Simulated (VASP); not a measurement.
# LaCu2 (P6/mmm) in VASP: further runs

The runs below take LaCu2 through single point, with r2SCAN.

Everything below comes from runs of VASP 6.6.1. Logs are shortened: lines on timing, memory, paths and dates and some standing lists are left out, and cuts for length are marked.

### Step 1. The cell of the first run

The structure is hexagonal, space group P6/mmm (No. 191). The conventional cell has a = 4.326 Å, b = 4.326 Å, c = 3.900 Å, α = 90.00°, β = 90.00°, γ = 120.00°. La (site symmetry 6/mmm) has 12 Cu at 3.17 Å and 8 La at 3.90 to 4.33 Å within 4.4 Å. Cu (site symmetry -6m2) has 3 Cu at 2.50 Å and 6 La at 3.17 Å within 3.3 Å.

### Step 2. Single point, r2SCAN

The input, POSCAR:

```
LaCu2
1.0
    4.3255734321      0.0000000029      0.0000000000
   -2.1627867186      3.7460564767      0.0000000000
    0.0000000000      0.0000000000      3.8999125900
La Cu
1 2
Direct
    0.0000000000      0.0000000000      0.0000000000
    0.3333333333      0.6666666667      0.5000000000
    0.6666666667      0.3333333333      0.5000000000
```

The input, INCAR.step1:

```
SYSTEM = LaCu2
ALGO = Normal ; EDIFF = 1E-4
ENCUT = 520 ; GGA = PE
ISMEAR = -1 ; LASPH = .True.
LCHARG = .False. ; LREAL = .False.
LWAVE = .True. ; NBANDS = 24
NELM = 60 ; PREC = Accurate
SIGMA = 0.1
```

The input, INCAR.step2:

```
SYSTEM = LaCu2
ALGO = Normal ; EDIFF = 1E-6
ENCUT = 520 ; ISIF = 2
ISMEAR = -1 ; ISTART = 1
LASPH = .True. ; LCHARG = .False.
LMIXTAU = .True. ; LREAL = .False.
LWAVE = .False. ; METAGGA = R2SCAN
NBANDS = 24 ; NELM = 60
PREC = Accurate ; SIGMA = 0.1
```

The input, KPOINTS:

```
k-points
0
Gamma
  9 9 9
  0 0 0
```

Potentials or basis: VASP PAW PBE potentials, release 64 (La, Cu).

Run with:

```sh
$ cat potpaw_PBE.64/La/POTCAR potpaw_PBE.64/Cu/POTCAR > POTCAR
$ cp INCAR.step1 INCAR
$ mpirun -np 1 vasp_std > vasp.out
$ cp INCAR.step2 INCAR
$ mpirun -np 1 vasp_std > vasp.out
```

OUTCAR:

```text
SYSTEM = LaCu2
   EDIFF = 1E-6
   ENCUT = 520
   ISIF = 2
   ISMEAR = -1
   ISTART = 1
   LASPH = .True.
   LREAL = .False.
   METAGGA = R2SCAN
   NELM = 60
   PREC = Accurate

 ion  position               nearest neighbor table
   1  0.000  0.000  0.000-   2 3.17   3 3.17   2 3.17   3 3.17   3 3.17   3 3.17   2 3.17   2 3.17
                             3 3.17   3 3.17   2 3.17   2 3.17
   2  0.333  0.667  0.500-   3 2.50   3 2.50   3 2.50   1 3.17   1 3.17   1 3.17   1 3.17   1 3.17
                             1 3.17
   3  0.667  0.333  0.500-   2 2.50   2 2.50   2 2.50   1 3.17   1 3.17   1 3.17   1 3.17   1 3.17
                             1 3.17

  LATTYP: Found a hexagonal cell.
 ALAT       =     4.3255734321
 C/A-ratio  =     0.9015943553

  Lattice vectors:

 A1 = (   4.3255734321,   0.0000000029,   0.0000000000)
 A2 = (  -2.1627867186,   3.7460564767,   0.0000000000)
 A3 = (   0.0000000000,   0.0000000000,   3.8999125900)

Analysis of symmetry for initial positions (statically):
=====================================================================
 Subroutine PRICEL returns:
 Original cell was already a primitive cell.

 Routine SETGRP: Setting up the symmetry group for a
 hexagonal supercell.

 Subroutine GETGRP returns: Found 24 space group operations
 (whereof 24 operations were pure point group operations)
 out of a pool of 24 trial point group operations.

The static configuration has the point symmetry D_6h.

Analysis of symmetry for dynamics (positions and initial velocities):
=====================================================================
 Subroutine PRICEL returns:
 Original cell was already a primitive cell.

 Routine SETGRP: Setting up the symmetry group for a
 hexagonal supercell.

 Subroutine GETGRP returns: Found 24 space group operations
 (whereof 24 operations were pure point group operations)
 out of a pool of 24 trial point group operations.

The dynamic configuration has the point symmetry D_6h.

 Subroutine INISYM returns: Found 24 space group operations
 (whereof 24 operations are pure point group operations),
 and found     1 'primitive' translations

----------------------------------------------------------------------------------------

                                     Primitive cell

  volume of cell :      63.1936

  direct lattice vectors                    reciprocal lattice vectors
     4.325573432  0.000000003  0.000000000     0.231183221  0.133473695  0.000000000
    -2.162786719  3.746056477  0.000000000    -0.000000000  0.266947390  0.000000000
     0.000000000  0.000000000  3.899912590     0.000000000  0.000000000  0.256416003

  length of vectors
     4.325573432  4.325573432  3.899912590     0.266947390  0.266947390  0.256416003

  position of ions in fractional coordinates (direct lattice)
     0.000000000  0.000000000  0.000000000
     0.333333333  0.666666667  0.500000000
     0.666666667  0.333333333  0.500000000

  ion indices of the primitive-cell ions
   primitive index   ion index
                 1           1
                 2           2
                 3           3

----------------------------------------------------------------------------------------

 KPOINTS: k-points

Automatic generation of k-mesh.
 Grid dimensions read from file:
 generate k-points for:    9    9    9

 Generating k-lattice:

  Cartesian coordinates                     Fractional coordinates (reciprocal lattice)
     0.025687025  0.014830411  0.000000000     0.111111111  0.000000000  0.000000000
    -0.000000000  0.029660821  0.000000000     0.000000000  0.111111111  0.000000000
     0.000000000  0.000000000  0.028490667     0.000000000  0.000000000  0.111111111

  Length of vectors
     0.029660821  0.029660821  0.028490667

  Shift w.r.t. Gamma in fractional coordinates (k-lattice)
     0.000000000  0.000000000  0.000000000

 Subroutine IBZKPT returns following result:
 ===========================================

 Found     60 irreducible k-points:

 Following reciprocal coordinates:
            Coordinates               Weight
  0.000000  0.000000  0.000000      1.000000
  0.111111  0.000000  0.000000      6.000000
  0.222222 -0.000000  0.000000      6.000000
  0.333333  0.000000  0.000000      6.000000
  0.444444 -0.000000  0.000000      6.000000
  0.111111  0.111111  0.000000      6.000000
[... 16 lines left out ...]
  0.333333  0.222222  0.111111     24.000000
  0.333333  0.333333  0.111111      4.000000
 [... further k-points ...]
   k-points           NKPTS =     60   k-points in BZ     NKDIM =     60   number of bands    NBANDS=     24
   number of dos      NEDOS =    301   number of ions     NIONS =      3
   total plane-waves  NPLWV =  30720
   dimension x,y,z NGX =    32 NGY =   32 NGZ =   30
   dimension x,y,z NGXF=    64 NGYF=   64 NGZF=   60
   ions per type =               1   2
   NGX,Y,Z   is equivalent  to a cutoff of  12.30, 12.30, 12.79 a.u.
   NGXF,Y,Z  is equivalent  to a cutoff of  24.60, 24.60, 25.58 a.u.
 SYSTEM =  LaCu2
   PREC   = accura    normal or accurate (medium, high low for compatibility)
   ISTART =      1    job   : 0-new  1-cont  2-samecut
   ICHARG =      0    charge: 1-file 2-atom 10-const
   ISPIN  =      1    spin polarized calculation?
   LNONCOLLINEAR =      F non collinear calculations
   LSORBIT =      F    spin-orbit coupling
   LASPH  =      T    aspherical Exc in radial PAW
   ENCUT  =  520.0 eV  38.22 Ry    6.18 a.u.   8.04  8.04  7.25*2*pi/ulx,y,z
   NELM   =     60;   NELMIN=  2; NELMDL=  0     # of ELM steps
   EDIFF  = 0.1E-05   stopping-criterion for ELM
   LREAL  =      F    real-space projection
   EDIFFG = 0.1E-04   stopping-criterion for IOM
   NSW    =      0    number of steps for IOM
   IBRION =     -1    ionic relax: 0-MD 1-quasi-New 2-CG
   NFREE  =      0    steps in history (QN), initial steepest desc. (CG)
   ISIF   =      2    stress and relaxation
   ISYM   =      2    0-nonsym 1-usesym 2-fastsym
   POTIM  = 0.5000    time-step for ionic-motion
   TEBEG  =    0.0;   TEEND  =   0.0 temperature during run
   PSTRESS=    0.0 pullay stress
   NELECT =      33.0000    total number of electrons
   NUPDOWN=      -1.0000    fix difference up-down
   EMIN   =  10.00;   EMAX   =-10.00  energy-range for DOS
   EFERMI =   0.00;   METHOD = LEGACY
   ISMEAR =    -1;   SIGMA  =   0.10  broadening in eV -4-tet -1-fermi 0-gaus
   EFERMI_NEDOS =   21; number of points for ismear=-14 and -15
   IALGO  =     38    algorithm
   IMIX   =      4    mixing-type and parameters
     AMIX     =   0.40;   BMIX     =  1.00
     AMIX_MAG =   1.60;   BMIX_MAG =  1.00
  volume/ion in A,a.u.               =      21.06       142.15
  Fermi-wavevector in a.u.,A,eV,Ry     =   1.318323  2.491269 23.646595  1.737976
  Thomas-Fermi vector in A             =   2.448301
   LORBIT       =      0    0 simple, 1 ext, 2 COOP (PROOUT), +10 PAW based schemes
   METAGGA = R2SCAN    functional components
   LHFCALC =     F    Hartree Fock is set to
   AEXX    =    0.0000 exact exchange contribution
   IVDW    =     0    specifies the selected vdW correction
   LEPSILON=     F    determine dielectric tensor
   LRPA    =     F    only Hartree local field effects (RPA)
 non-spin polarized calculation
  energy-cutoff  :      520.00
  volume of cell :       63.19
 maximum number of plane-waves:      1719
   NGX = 17   NGY = 17   NGZ = 15

 number of electron      32.9999996 magnetization

 Free energy of the ion-electron system (eV)
  ---------------------------------------------------
  ext. energy  EPLUGINS =         0.00000000
  ---------------------------------------------------
  free energy    TOTEN  =       -52.02721247 eV

  energy without entropy =      -51.96526518  energy(sigma->0) =      -51.99623883

 E-fermi :   7.4484     XC(G=0): -11.3311

 val. band max:        7.4415740053   @ k =   0.2222   0.1111   0.2222
 cond. band min:       7.4497093157   @ k =   0.1111   0.1111   0.3333
 fundamental gap:      0.0081353104
 Fermi energy:         7.4484312329

 k-point     1 :       0.0000    0.0000    0.0000
  band No.  band energies     occupation
      1     -26.5564      2.00000
      2      -9.7076      2.00000
      3      -9.7076      2.00000
      4      -9.6125      2.00000
      5       0.7654      2.00000
      6       3.4253      2.00000
[... 16 lines left out ...]
     23       9.8889      0.00000
     24       9.8889      0.00000

 k-point     2 :       0.1111    0.0000    0.0000
  band No.  band energies     occupation
      1     -26.5532      2.00000
      2      -9.7544      2.00000
      3      -9.7169      2.00000
      4      -9.6083      2.00000
      5       0.9572      2.00000
      6       3.4872      2.00000
[... 16 lines left out ...]
     23       9.8677      0.00000
     24       9.8925      0.00000

 k-point     3 :       0.2222   -0.0000    0.0000
  band No.  band energies     occupation
      1     -26.5452      2.00000
      2      -9.8698      2.00000
      3      -9.7404      2.00000
      4      -9.5977      2.00000
      5       1.4918      2.00000
      6       3.6151      2.00000
[... 16 lines left out ...]
     23       9.8109      0.00000
     24       9.9017      0.00000

 k-point     4 :       0.3333    0.0000    0.0000
  band No.  band energies     occupation
      1     -26.5362      2.00000
      2      -9.9957      2.00000
      3      -9.7670      2.00000
      4      -9.5855      2.00000
      5       2.2553      2.00000
      6       3.3992      2.00000
[... 16 lines left out ...]
     23       9.8222      0.00000
     24       9.9124      0.00000

 k-point     5 :       0.4444   -0.0000    0.0000
  band No.  band energies     occupation
      1     -26.5302      2.00000
      2     -10.0751      2.00000
      3      -9.7841      2.00000
      4      -9.5776      2.00000
      5       3.0076      2.00000
      6       3.2938      2.00000
[... 451 lines left out ...]
 k-point    22 :       0.2222    0.2222    0.1111
  band No.  band energies     occupation
      1     -26.5271      2.00000
      2      -9.9875      2.00000
      3      -9.8228      2.00000
      4      -9.6513      2.00000
      5       2.6685      2.00000
      6       3.4509      2.00000
[... 16 lines left out ...]
     23       9.8583      0.00000
     24       9.9294      0.00000

 k-point    23 :       0.3333    0.2222    0.1111
  band No.  band energies     occupation
      1     -26.5226      2.00000
      2     -10.0132      2.00000
      3      -9.8716      2.00000
      4      -9.6438      2.00000
      5       3.1950      2.00000
      6       3.3503      2.00000
[... 16 lines left out ...]
     23       9.8775      0.00000
     24       9.9545      0.00000

 k-point    24 :       0.3333    0.3333    0.1111
  band No.  band energies     occupation
      1     -26.5210      2.00000
      2      -9.9559      2.00000
      3      -9.9559      2.00000
      4      -9.6412      2.00000
      5       3.3251      2.00000
      6       3.3909      2.00000
[... 16 lines left out ...]
     23       9.8818      0.00000
     24       9.9540      0.00000

 [... further k-points ...]

------------------------ aborting loop because EDIFF is reached ----------------------------------------

  FORCE on cell =-STRESS in cart. coord.  units (eV):
  Direction    XX          YY          ZZ          XY          YZ          ZX
  --------------------------------------------------------------------------------------
  -------------------------------------------------------------------------------------
  Total       -0.5536439     -0.5536439     -0.5014543      0.0000000     -0.0000000     -0.0000000
  in kB      -14.0368032    -14.0368032    -12.7136151      0.0000000     -0.0000000     -0.0000000
  external PRESSURE =     -13.5957405 kB  Pullay stress =       0.0000000 kB

 VOLUME and BASIS-vectors are now :
 -----------------------------------------------------------------------------
  energy-cutoff  :      520.00
  volume of cell :       63.19
      direct lattice vectors                 reciprocal lattice vectors
     4.325573432  0.000000003  0.000000000     0.231183221  0.133473695  0.000000000
    -2.162786719  3.746056477  0.000000000    -0.000000000  0.266947390  0.000000000
     0.000000000  0.000000000  3.899912590     0.000000000  0.000000000  0.256416003

 POSITION                                       TOTAL-FORCE (eV/Angst)
 -----------------------------------------------------------------------------------
      0.00000      0.00000      0.00000         0.000000      0.000000      0.000000
     -0.00000      2.49737      1.94996        -0.000000      0.000000      0.000000
      2.16279      1.24869      1.94996         0.000000     -0.000000     -0.000000
 -----------------------------------------------------------------------------------
    total drift:                                0.000000      0.000000      0.000000

  FREE ENERGIE OF THE ION-ELECTRON SYSTEM (eV)
  ---------------------------------------------------
  free  energy   TOTEN  =       -52.0272124734 eV

  energy  without entropy=      -51.9652651781  energy(sigma->0) =      -51.99623883
```

Run time: 5.3 min. Hardware: 1 thread of Oxide Virtual Turin-like, shared host; peak memory 0.22 GiB.

Results:

```yaml
Free_energy: -52.0272 eV
Pressure: -1.4 GPa
Band_gap_on_the_k_mesh: zero (an odd number of electrons rules out a gap without spin polarisation)
```

Caveat: the PAW data sets were made with another functional, which shifts forces and pressure a little; spin-orbit coupling is left out, which moves the levels of the heavy elements.

### Step 3. Single point, r2SCAN

This run uses another cell than the first one, of 21.48 Å³/atom.

The input, POSCAR:

```
LaCu2
1.0
    4.3536623581      0.0000000000      0.0000000000
   -2.1768311791      3.7703822016      0.0000000000
    0.0000000000      0.0000000000      3.9252374100
La Cu
1 2
Direct
    0.0000000000      0.0000000000      0.0000000000
    0.3333333333      0.6666666667      0.5000000000
    0.6666666667      0.3333333333      0.5000000000
```

The input, INCAR.step1:

```
SYSTEM = LaCu2
ALGO     = Normal         ! electronic algorithm
EDIFF    = 1E-4           ! SCF threshold, eV
ENCUT    = 520            ! plane-wave cutoff, eV
GGA      = PE             ! functional
ISMEAR   = -1             ! smearing method
LASPH    = .True.         ! aspherical terms in the spheres
LCHARG   = .False.        ! write CHGCAR
LREAL    = .False.        ! projectors in reciprocal space
LWAVE    = .True.         ! write WAVECAR
NBANDS   = 24             ! bands
NELM     = 100            ! most SCF steps
PREC     = Accurate       ! precision mode
SIGMA    = 0.1            ! smearing width, eV
```

The input, INCAR.step2:

```
SYSTEM = LaCu2
ALGO     = Normal         ! electronic algorithm
EDIFF    = 1E-6           ! SCF threshold, eV
ENCUT    = 520            ! plane-wave cutoff, eV
ISIF     = 2              ! what is computed and relaxed
ISMEAR   = -1             ! smearing method
ISTART   = 1            
LASPH    = .True.         ! aspherical terms in the spheres
LCHARG   = .False.        ! write CHGCAR
LMIXTAU  = .True.       
LREAL    = .False.        ! projectors in reciprocal space
LWAVE    = .False.        ! write WAVECAR
METAGGA  = R2SCAN         ! meta-GGA
NBANDS   = 24             ! bands
NELM     = 100            ! most SCF steps
PREC     = Accurate       ! precision mode
SIGMA    = 0.1            ! smearing width, eV
```

KPOINTS is that of step 2.

Potentials or basis: VASP PAW PBE potentials, release 64 (La, Cu).

Run with:

```sh
$ cat potpaw_PBE.64/La/POTCAR potpaw_PBE.64/Cu/POTCAR > POTCAR
$ cp INCAR.step1 INCAR
$ mpirun -np 1 vasp_std > vasp.out
$ cp INCAR.step2 INCAR
$ mpirun -np 1 vasp_std > vasp.out
```

Wall time 5.2 min (1 thread of Oxide Virtual Turin-like, shared host); peak memory 0.22 GiB.

Results (log left out):

```yaml
Free_energy: -52.0125 eV
Pressure: -2.6 GPa
Band_gap_on_the_k_mesh: zero (an odd number of electrons rules out a gap without spin polarisation)
```

Stress tensor (GPa, compression positive):
```
-2.78  0.00  0.00
 0.00 -2.78  0.00
 0.00  0.00 -2.31
```

Levels at points of the mesh, in eV from the Fermi level:
```
           k point  band 13  band 14  band 15  band 16  band 17  band 18  band 19  band 20
(0.00, 0.00, 0.00)    -2.91    -2.79    -2.79     0.31     0.31     0.66     1.79     1.84
```

Caveat: the PAW data sets were made with another functional, which shifts forces and pressure a little; spin-orbit coupling is left out, which moves the levels of the heavy elements.

### Step 4. Single point, r2SCAN

This run uses another cell than the first one, of 21.89 Å³/atom.

The input, POSCAR:

```
LaCu2
1.0
    4.3813934383      0.0000000000      0.0000000000
   -2.1906967191      3.7943980215      0.0000000000
    0.0000000000      0.0000000000      3.9502396000
La Cu
1 2
Direct
    0.0000000000      0.0000000000      0.0000000000
    0.3333333333      0.6666666667      0.5000000000
    0.6666666667      0.3333333333      0.5000000000
```

The input, INCAR.step1:

```
SYSTEM = LaCu2
PREC = Accurate
ENCUT = 520
ISMEAR = -1
SIGMA = 0.1
LREAL = .FALSE.
LASPH = .TRUE.
NELM = 80
NBANDS = 24
GGA = PE
ALGO = Normal
EDIFF = 1E-4
LWAVE = .TRUE.
LCHARG = .FALSE.
```

The input, INCAR.step2:

```
SYSTEM = LaCu2
PREC = Accurate
ENCUT = 520
EDIFF = 1E-6
ISMEAR = -1
SIGMA = 0.1
LREAL = .FALSE.
LASPH = .TRUE.
NELM = 80
ALGO = Normal
ISIF = 2
LWAVE = .FALSE.
LCHARG = .TRUE.
METAGGA = R2SCAN
LMIXTAU = .TRUE.
LELF = .TRUE.
LVHAR = .TRUE.
NBANDS = 24
ISTART = 1
```

The input, KPOINTS:

```
Automatic mesh
0
G
  9 9 9
  0 0 0
```

Run with:

```sh
$ cat potpaw_PBE.64/La/POTCAR potpaw_PBE.64/Cu/POTCAR > POTCAR
$ cp INCAR.step1 INCAR
$ mpirun -np 1 vasp_std > vasp.out
$ cp INCAR.step2 INCAR
$ mpirun -np 1 vasp_std > vasp.out
```

Run time: 8.6 min. Hardware: 1 thread of Oxide Virtual Turin-like, shared host; peak memory 0.24 GiB.

Results (log left out):

| Quantity | Value |
| --- | --- |
| Free energy | -51.9883 eV |
| Pressure | -3.7 GPa |
| Band gap on the k mesh | zero (an odd number of electrons rules out a gap without spin polarisation) |

Stress tensor (GPa, compression positive):
```
-3.99  0.00  0.00
 0.00 -3.99  0.00
 0.00  0.00 -3.23
```

Levels at points of the mesh, in eV from the Fermi level:
```tsv
k point	band 14	band 15	band 16	band 17	band 18	band 19
(0.00, 0.00, 0.00)	-2.76	-2.76	0.32	0.32	0.65	1.75
```

Caveat: the cell stands under tension; the PAW data sets were made with another functional, which shifts forces and pressure a little; spin-orbit coupling is left out, which moves the levels of the heavy elements.

### Step 5. The runs side by side

| cell | gap on the mesh (eV) | pressure (GPa) |
| --- | --- | --- |
| a = 4.326, b = 4.326, c = 3.900 Å, angles 90.0, 90.0, 120.0°, 3 atoms | none | -1.4 |
| a = 4.354, b = 4.354, c = 3.925 Å, angles 90.0, 90.0, 120.0°, 3 atoms | none | -2.6 |
| a = 4.381, b = 4.381, c = 3.950 Å, angles 90.0, 90.0, 120.0°, 3 atoms | none | -3.7 |

Alike in all rows: task single point; level r2SCAN; potentials or basis VASP PAW PBE potentials, release 64 (La, Cu); no spin polarisation; k mesh 9 × 9 × 9; cutoff (eV) 520; smearing fermi-dirac 0.1 eV.

Caveats: the PAW data sets were made with another functional, which shifts forces and pressure a little; spin-orbit coupling is left out, which moves the levels of the heavy elements; the cell stands under tension (at least some runs).

Total energies depend on the potentials used, so only differences within one code and one set of settings carry meaning.
